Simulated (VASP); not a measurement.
# Mo (Im-3m) in VASP: further runs, part 2 of 2

VASP 6.6.1. Earlier steps stand in the parts before.

## 4. Single point, LDA (grid = ENCUT=650 dk=0.27 cell=4x4x4 ISMEAR=1 SIGMA=0.1 LREAL=Auto EDIFF=1e-07)

File INCAR:

```
ALGO     = Fast           # electronic algorithm
EDIFF    = 1E-7           # SCF threshold, eV
ENCUT    = 650            # plane-wave cutoff, eV
ISIF     = 2              # what is computed and relaxed
ISMEAR   = 1              # smearing method
KPAR     = 2            
LASPH    = True           # aspherical terms in the spheres
LCHARG   = False          # write CHGCAR
LREAL    = Auto         
LWAVE    = False          # write WAVECAR
NBANDS   = 511            # bands
NCORE    = 1            
NELM     = 120            # most SCF steps
PREC     = Accurate       # precision mode
SIGMA    = 0.1            # smearing width, eV
```

File KPOINTS:

```
k-points
0
Gamma
  3 3 3
```

File POSCAR:

```
Mo
1.0
   -6.3352358876      6.3352358876      6.3352358876
    6.3352358876     -6.3352358876      6.3352358876
    6.3352358876      6.3352358876     -6.3352358876
Mo
64
Direct
    0.0000000000      0.0000000000      0.0000000000
    0.0000000000      0.0000000000      0.2500000000
    0.0000000000      0.0000000000      0.5000000000
    0.0000000000      0.0000000000      0.7500000000
    0.0000000000      0.2500000000      0.0000000000
    0.0000000000      0.2500000000      0.2500000000
    0.0000000000      0.2500000000      0.5000000000
    0.0000000000      0.2500000000      0.7500000000
    0.0000000000      0.5000000000      0.0000000000
    0.0000000000      0.5000000000      0.2500000000
    0.0000000000      0.5000000000      0.5000000000
    0.0000000000      0.5000000000      0.7500000000
    0.0000000000      0.7500000000      0.0000000000
    0.0000000000      0.7500000000      0.2500000000
    0.0000000000      0.7500000000      0.5000000000
    0.0000000000      0.7500000000      0.7500000000
    0.2500000000      0.0000000000      0.0000000000
    0.2500000000      0.0000000000      0.2500000000
    0.2500000000      0.0000000000      0.5000000000
    0.2500000000      0.0000000000      0.7500000000
    0.2500000000      0.2500000000      0.0000000000
    0.2500000000      0.2500000000      0.2500000000
    0.2500000000      0.2500000000      0.5000000000
    0.2500000000      0.2500000000      0.7500000000
    0.2500000000      0.5000000000      0.0000000000
    0.2500000000      0.5000000000      0.2500000000
    0.2500000000      0.5000000000      0.5000000000
    0.2500000000      0.5000000000      0.7500000000
    0.2500000000      0.7500000000      0.0000000000
    0.2500000000      0.7500000000      0.2500000000
    0.2500000000      0.7500000000      0.5000000000
    0.2500000000      0.7500000000      0.7500000000
    0.5000000000      0.0000000000      0.0000000000
    0.5000000000      0.0000000000      0.2500000000
    0.5000000000      0.0000000000      0.5000000000
    0.5000000000      0.0000000000      0.7500000000
    0.5000000000      0.2500000000      0.0000000000
    0.5000000000      0.2500000000      0.2500000000
    0.5000000000      0.2500000000      0.5000000000
    0.5000000000      0.2500000000      0.7500000000
    0.5000000000      0.5000000000      0.0000000000
    0.5000000000      0.5000000000      0.2500000000
    0.5000000000      0.5000000000      0.5000000000
    0.5000000000      0.5000000000      0.7500000000
    0.5000000000      0.7500000000      0.0000000000
    0.5000000000      0.7500000000      0.2500000000
    0.5000000000      0.7500000000      0.5000000000
    0.5000000000      0.7500000000      0.7500000000
    0.7500000000      0.0000000000      0.0000000000
    0.7500000000      0.0000000000      0.2500000000
    0.7500000000      0.0000000000      0.5000000000
    0.7500000000      0.0000000000      0.7500000000
    0.7500000000      0.2500000000      0.0000000000
    0.7500000000      0.2500000000      0.2500000000
    0.7500000000      0.2500000000      0.5000000000
    0.7500000000      0.2500000000      0.7500000000
    0.7500000000      0.5000000000      0.0000000000
    0.7500000000      0.5000000000      0.2500000000
    0.7500000000      0.5000000000      0.5000000000
    0.7500000000      0.5000000000      0.7500000000
    0.7500000000      0.7500000000      0.0000000000
    0.7500000000      0.7500000000      0.2500000000
    0.7500000000      0.7500000000      0.5000000000
    0.7500000000      0.7500000000      0.7500000000
```

Potentials or basis: VASP PAW LDA potentials, release 64 (Mo_sv).

The run is started by

```bash
$ cat potpaw_LDA.64/Mo_sv/POTCAR > POTCAR
$ mpirun -np 4 vasp_std > vasp.out
```

OUTCAR:

```text
EDIFF = 1E-7
   ENCUT = 650
   ISIF = 2
   ISMEAR = 1
   LASPH = True
   LREAL = Auto
   NELM = 120
   PREC = Accurate

 ion  position               nearest neighbor table
   1  0.000  0.000  0.000-   2 2.74   4 2.74   5 2.74  13 2.74  17 2.74  22 2.74  49 2.74  64 2.74
                            21 3.17  16 3.17   6 3.17  52 3.17  61 3.17  18 3.17
   2  0.000  0.000  0.250-   1 2.74   3 2.74   6 2.74  14 2.74  18 2.74  23 2.74  50 2.74  61 2.74
                            22 3.17   7 3.17  49 3.17  13 3.17  19 3.17  62 3.17
   3  0.000  0.000  0.500-   2 2.74   4 2.74   7 2.74  15 2.74  19 2.74  24 2.74  51 2.74  62 2.74
                            23 3.17   8 3.17  50 3.17  14 3.17  20 3.17  63 3.17
   4  0.000  0.000  0.750-   1 2.74   3 2.74   8 2.74  16 2.74  20 2.74  21 2.74  52 2.74  63 2.74
[... 2173 lines left out ...]
  external PRESSURE =    -129.7552108 kB  Pullay stress =       0.0000000 kB

 VOLUME and BASIS-vectors are now :
 -----------------------------------------------------------------------------
  energy-cutoff  :      650.00
  volume of cell :     1017.06
      direct lattice vectors                 reciprocal lattice vectors
    -6.335235888  6.335235888  6.335235888     0.000000000  0.078923659  0.078923659
     6.335235888 -6.335235888  6.335235888     0.078923659  0.000000000  0.078923659
     6.335235888  6.335235888 -6.335235888     0.078923659  0.078923659  0.000000000

 POSITION                                       TOTAL-FORCE (eV/Angst)
 -----------------------------------------------------------------------------------
      0.00000      0.00000      0.00000         0.000000     -0.000000     -0.000000
      1.58381      1.58381     -1.58381        -0.000000      0.000000     -0.000000
      3.16762      3.16762     -3.16762         0.000000      0.000000     -0.000000
      4.75143      4.75143     -4.75143         0.000000     -0.000000     -0.000000
      1.58381     -1.58381      1.58381        -0.000000     -0.000000     -0.000000
      3.16762      0.00000      0.00000         0.000000      0.000000      0.000000
[... 56 lines left out ...]
      3.16762      3.16762      6.33524         0.000000     -0.000000      0.000000
      4.75143      4.75143      4.75143         0.000000      0.000000      0.000000
 -----------------------------------------------------------------------------------
    total drift:                                0.000000      0.000000     -0.000000

  FREE ENERGIE OF THE ION-ELECTRON SYSTEM (eV)
  ---------------------------------------------------
  free  energy   TOTEN  =      -775.2786729685 eV

  energy  without entropy=     -775.2618882243  energy(sigma->0) =     -775.27307805
```

stdout:

```text
POSCAR found type information on POSCAR Mo
 POSCAR found :  1 types and      64 ions
 scaLAPACK will be used
 LDA part: xc-table for (Slater(with rela. corr.)+CA(PZ))
 , standard interpolation
 -----------------------------------------------------------------------------
|                                                                             |
|           W    W    AA    RRRRR   N    N  II  N    N   GGGG   !!!           |
|           W    W   A  A   R    R  NN   N  II  NN   N  G    G  !!!           |
|           W    W  A    A  R    R  N N  N  II  N N  N  G       !!!           |
|           W WW W  AAAAAA  RRRRR   N  N N  II  N  N N  G  GGG   !            |
|           WW  WW  A    A  R   R   N   NN  II  N   NN  G    G                |
|           W    W  A    A  R    R  N    N  II  N    N   GGGG   !!!           |
|                                                                             |
|     The number of bands has been changed from the values supplied in        |
|     The orbitals not found in the WAVECAR file will be initialized with     |
|     random numbers, which is usually adequate. For correlated               |
|     calculations, however, you should redo the groundstate calculation.     |
|     I found NBANDS = 511. Now, NBANDS = 512.                                |
|                                                                             |
 -----------------------------------------------------------------------------

 POSCAR, INCAR and KPOINTS ok, starting setup
 FFT: planning ... GRIDC
 FFT: planning ... GRID_SOFT
 FFT: planning ... GRID
 WAVECAR not read
 entering main loop
```

Wall time 33 min (4 MPI ranks of Intel Xeon 6975P-C (Granite Rapids), shared host); peak memory 1.4 GiB.

What came out:

- Free energy: -775.2787 eV
- Pressure: -13.0 GPa
- Band gap on the k mesh: none (metal or under the smearing width)

## 5. Single point, LDA (grid = ENCUT=400 dk=0.6 cell=4x4x4 ISMEAR=1 SIGMA=0.1 LREAL=Auto EDIFF=1e-06)

Edit INCAR of step 4 so:

```diff
@@ -1,4 +1,4 @@
 ALGO     = Fast           # electronic algorithm
-EDIFF    = 1E-7           # SCF threshold, eV
-ENCUT    = 650            # plane-wave cutoff, eV
+EDIFF    = 1E-6           # SCF threshold, eV
+ENCUT    = 400            # plane-wave cutoff, eV
 ISIF     = 2              # what is computed and relaxed
```

File KPOINTS:

```
k-points
0
Gamma
  2 2 2
```

POSCAR is that of step 4.

The run is started by

```bash
$ cat potpaw_LDA.64/Mo_sv/POTCAR > POTCAR
$ mpirun -np 4 vasp_std > vasp.out
```

Wall time 10 min (4 MPI ranks of Intel Xeon 6975P-C (Granite Rapids), shared host); peak memory 0.68 GiB.

These settings aren't checked as converged: the numbers below hold their error.

Results:

```yaml
Free_energy: -772.7903 eV
Pressure: -13.0 GPa
Band_gap_on_the_k_mesh: none (metal or under the smearing width)
```
